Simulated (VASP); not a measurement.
# CoIr (P-6m2) in VASP: further runs, part 2 of 2

VASP 6.6.1. Earlier steps stand in the parts before.

### 3 Single point, PBEsol, collinear spin, antiferromagnetic start

This run uses another cell than the first one, of 13.49 Å³/atom.

INCAR reads:

```
SYSTEM = CoIr
PREC = Accurate ; ENCUT = 520
EDIFF = 1E-7 ; ISMEAR = -1
SIGMA = 0.1 ; LREAL = .False.
LASPH = .True. ; NELM = 150
ALGO = Normal ; ISIF = 2
LWAVE = .False. ; LCHARG = .True.
ISPIN = 2 ; MAGMOM = 1.6 -1.6 0 0
LORBIT = 11 ; LMAXMIX = 4
GGA = PS ; LELF = .True.
LVHAR = .True. ; NBANDS = 30
```

KPOINTS reads:

```
regular mesh
0
Gamma
  16 16 5
  0 0 0
```

POSCAR reads:

```
CoIr
1.0
    2.7281326400      0.0000000000      0.0000000000
   -1.3640663200      2.3626321700      0.0000000000
    0.0000000000      0.0000000000      8.3691428400
Co Ir
2 2
Direct
    0.0000000000      0.0000000000      0.0000000000
    0.0000000000      0.0000000000      0.5000000000
    0.6666666700      0.3333333300      0.2500000000
    0.6666666700      0.3333333300      0.7500000000
```

Potentials or basis: VASP PAW PBE potentials, release 64 (Co, Ir).

Command:

```
$ cat potpaw_PBE.64/Co/POTCAR potpaw_PBE.64/Ir/POTCAR > POTCAR
$ mpirun -np 1 vasp_std > vasp.out
```

OUTCAR:

```text
SYSTEM = CoIr
   PREC = Accurate
   ENCUT = 520
   EDIFF = 1E-7
   ISMEAR = -1
   LREAL = .False.
   LASPH = .True.
   NELM = 150
   ISIF = 2
   ISPIN = 2
   LORBIT = 11
   GGA = PS

 ion  position               nearest neighbor table
   1  0.000  0.000  0.000-   3 2.62   4 2.62   3 2.62   4 2.62   3 2.62   4 2.62
   2  0.000  0.000  0.500-   3 2.62   4 2.62   3 2.62   4 2.62   3 2.62   4 2.62
   3  0.667  0.333  0.250-   1 2.62   2 2.62   1 2.62   2 2.62   1 2.62   2 2.62
   4  0.667  0.333  0.750-   1 2.62   2 2.62   1 2.62   2 2.62   1 2.62   2 2.62

  LATTYP: Found a hexagonal cell.
 ALAT       =     2.7281326400
 C/A-ratio  =     3.0677184523

  Lattice vectors:

 A1 = (   2.7281326400,   0.0000000000,   0.0000000000)
 A2 = (  -1.3640663200,   2.3626321700,   0.0000000000)
 A3 = (   0.0000000000,   0.0000000000,   8.3691428400)
[... 1839 lines left out ...]
     0.000000000  0.000000000  8.369142840     0.000000000  0.000000000  0.119486549

 POSITION                                       TOTAL-FORCE (eV/Angst)
 -----------------------------------------------------------------------------------
      0.00000      0.00000      0.00000         0.000000      0.000000     -0.000000
      0.00000      0.00000      4.18457        -0.000000      0.000000      0.000000
      1.36407      0.78754      2.09229        -0.000000     -0.000000     -0.000000
      1.36407      0.78754      6.27686         0.000000     -0.000000     -0.000000
 -----------------------------------------------------------------------------------
    total drift:                               -0.000002      0.000001      0.000000

  FREE ENERGIE OF THE ION-ELECTRON SYSTEM (eV)
  ---------------------------------------------------
  free  energy   TOTEN  =       -34.8459553531 eV

  energy  without entropy=      -34.6802604084  energy(sigma->0) =      -34.76310788

 total charge

# of ion       s       p       d       tot
------------------------------------------
    1        0.423   0.457   7.202   8.082
    2        0.423   0.457   7.202   8.082
    3        0.685   0.680   6.913   8.278
    4        0.685   0.680   6.913   8.278
--------------------------------------------------
tot          2.216   2.274  28.231  32.721

 magnetization (x)

# of ion       s       p       d       tot
------------------------------------------
    1        0.008  -0.003   1.667   1.671
    2       -0.008   0.003  -1.667  -1.671
    3        0.000   0.000   0.000   0.000
    4        0.000   0.000   0.000   0.000
--------------------------------------------------
tot          0.000   0.000  -0.000  -0.000
```

OSZICAR:

```text
N       E                     dE             d eps       ncg     rms          rms(c)
DAV:   1     0.288238826434E+03    0.28824E+03   -0.15441E+04 10832   0.139E+03
DAV:   2    -0.195768837727E+02   -0.30782E+03   -0.28201E+03 10806   0.341E+02
DAV:   3    -0.386285647145E+02   -0.19052E+02   -0.17947E+02 12448   0.104E+02
DAV:   4    -0.389948528707E+02   -0.36629E+00   -0.36524E+00 12488   0.136E+01
DAV:   5    -0.390091648511E+02   -0.14312E-01   -0.14310E-01 14626   0.222E+00    0.256E+01
DAV:   6    -0.484088206696E+02   -0.93997E+01   -0.44846E+01 12398   0.119E+02    0.399E+01
DAV:   7    -0.349677534845E+02    0.13441E+02   -0.17662E+01 12932   0.107E+02    0.782E+00
DAV:   8    -0.348767570032E+02    0.90996E-01   -0.20588E+00 12368   0.143E+01    0.273E+00
DAV:   9    -0.348432866124E+02    0.33470E-01   -0.15966E-01 16522   0.524E+00    0.983E-01
DAV:  10    -0.348444542724E+02   -0.11677E-02   -0.38233E-02 12126   0.183E+00    0.513E-01
DAV:  11    -0.348460660690E+02   -0.16118E-02   -0.31862E-03 12440   0.533E-01    0.249E-01
DAV:  12    -0.348460231535E+02    0.42916E-04   -0.29599E-04 12706   0.151E-01    0.148E-01
DAV:  13    -0.348459568019E+02    0.66352E-04   -0.11505E-04 13276   0.138E-01    0.688E-02
DAV:  14    -0.348459545798E+02    0.22221E-05   -0.45594E-05 14810   0.586E-02    0.262E-02
DAV:  15    -0.348459555226E+02   -0.94272E-06   -0.76659E-06 12342   0.375E-02    0.190E-02
DAV:  16    -0.348459552750E+02    0.24758E-06   -0.40242E-06 12990   0.284E-02    0.100E-02
DAV:  17    -0.348459553531E+02   -0.78088E-07   -0.28277E-07 11248   0.670E-03
   1 F= -.34845955E+02 E0= -.34763108E+02  d E =-.165695E+00  mag=    -0.0000
```

stdout:

```text
POSCAR found type information on POSCAR CoIr
 POSCAR found :  2 types and       4 ions
 scaLAPACK will be used
 -----------------------------------------------------------------------------
|                                                                             |
|                                                                             |
|     You enforced a specific xc type in the INCAR file but a different       |
|     I HOPE YOU KNOW WHAT YOU ARE DOING!                                     |
|                                                                             |
 -----------------------------------------------------------------------------

 LDA part: xc-table for (Slater+PW92), standard interpolation
 POSCAR, INCAR and KPOINTS ok, starting setup
 FFT: planning ... GRIDC
 FFT: planning ... GRID_SOFT
 FFT: planning ... GRID
 WAVECAR not read
 entering main loop
```

It took 4 min on 1 thread of AMD EPYC 9R14 (Zen 4), shared host; peak memory 0.31 GiB.

What came out:

```yaml
Free_energy: -34.8460 eV
Pressure: -19.6 GPa
Band_gap_on_the_k_mesh: zero (filled and empty bands overlap)
Net_moment: 0.00 μB per cell
Site_moments: Co +1.67, -1.67; Ir +0.00 μB
Valence_electrons_inside_the_program's_atomic_spheres: Co 8.08; Ir 8.28
```

Stress tensor (GPa, compression positive):
```
-20.75   0.00   0.00
  0.00 -20.75   0.00
  0.00   0.00 -17.36
```

Caveat: the cell stands under tension; the PAW data sets were made with another functional, which shifts forces and pressure a little; spin-orbit coupling is left out, which moves the levels of the heavy elements.

### 4 Single point, PBEsol, collinear spin, antiferromagnetic start

This run uses another cell than the first one, of 14.29 Å³/atom.

INCAR reads:

```
SYSTEM = CoIr
PREC = Accurate ; ENCUT = 520
EDIFF = 1E-6 ; ISMEAR = -1
SIGMA = 0.1 ; LREAL = .FALSE.
LASPH = .TRUE. ; NELM = 150
ALGO = Normal ; ISIF = 2
LWAVE = .FALSE. ; LCHARG = .FALSE.
ISPIN = 2 ; MAGMOM = 1.6 -1.6 0 0
LORBIT = 11 ; LMAXMIX = 4
GGA = PS ; NBANDS = 30
```

KPOINTS reads:

```
regular mesh
0
G
  16 16 5
  0 0 0
```

POSCAR reads:

```
CoIr
1.0
    2.7816254300      0.0000000000      0.0000000000
   -1.3908127200      2.4089582900      0.0000000000
    0.0000000000      0.0000000000      8.5332436800
Co Ir
2 2
Direct
    0.0000000000      0.0000000000      0.0000000000
    0.0000000000      0.0000000000      0.5000000000
    0.6666666700      0.3333333300      0.2500000000
    0.6666666700      0.3333333300      0.7500000000
```

Command:

```
$ cat potpaw_PBE.64/Co/POTCAR potpaw_PBE.64/Ir/POTCAR > POTCAR
$ mpirun -np 1 vasp_std > vasp.out
```

It took 5.1 min on 1 thread of AMD EPYC 7R43 (Zen 3), shared host; peak memory 0.35 GiB.

Results (log left out):

* Free energy: -34.3451 eV
* Pressure: -29.3 GPa
* Band gap on the k mesh: zero (filled and empty bands overlap)
* Net moment: 0.00 μB per cell
* Site moments: Co +1.79, -1.79; Ir +0.00 μB
* Valence electrons inside the program's atomic spheres: Co 7.98; Ir 8.13

Stress tensor (GPa, compression positive):
```
-30.47   0.00   0.00
  0.00 -30.47   0.00
  0.00   0.00 -26.83
```

Levels at points of the mesh, in eV from the Fermi level:
Spin up:
| k point | band 13 | band 14 | band 15 | band 16 | band 17 | band 18 | band 19 | band 20 | band 21 | band 22 |
| --- | --- | --- | --- | --- | --- | --- | --- | --- | --- | --- |
| (0.00, 0.00, 0.00) | -2.01 | -2.01 | -1.26 | -1.20 | -1.20 | -0.63 | -0.63 | 0.13 | 0.13 | 0.21 |
| (0.50, 0.00, 0.00) | -1.38 | -1.28 | -0.66 | -0.30 | 0.50 | 0.64 | 0.94 | 1.18 | 1.20 | 1.70 |
Spin down:
```
           k point  band 13  band 14  band 15  band 16  band 17  band 18  band 19  band 20  band 21  band 22
(0.00, 0.00, 0.00)    -2.01    -2.01    -1.26    -1.20    -1.20    -0.63    -0.63     0.13     0.13     0.21
(0.50, 0.00, 0.00)    -1.38    -1.28    -0.66    -0.30     0.50     0.64     0.94     1.18     1.20     1.70
```

Caveat: the cell stands under tension; the PAW data sets were made with another functional, which shifts forces and pressure a little; spin-orbit coupling is left out, which moves the levels of the heavy elements.

### 5 Summary

```csv
cell,gap on the mesh (eV),pressure (GPa),moment (μB)
"a = 2.648, b = 2.648, c = 8.123 Å, angles 90.0, 90.0, 120.0°, 4 atoms",none,2.8,0.00
"a = 2.728, b = 2.728, c = 8.369 Å, angles 90.0, 90.0, 120.0°, 4 atoms",none,-19.6,0.00
"a = 2.782, b = 2.782, c = 8.533 Å, angles 90.0, 90.0, 120.0°, 4 atoms",none,-29.3,0.00
```

Alike in all rows: task single point; level PBEsol; potentials or basis VASP PAW PBE potentials, release 64 (Co, Ir); spin collinear, antiferromagnetic start; k mesh 16 × 16 × 5; cutoff (eV) 520; smearing fermi-dirac 0.1 eV.

Caveats: the PAW data sets were made with another functional, which shifts forces and pressure a little; spin-orbit coupling is left out, which moves the levels of the heavy elements; the cell stands under tension (at least some runs).

Total energies depend on the potentials used, so only differences within one code and one set of settings carry meaning.
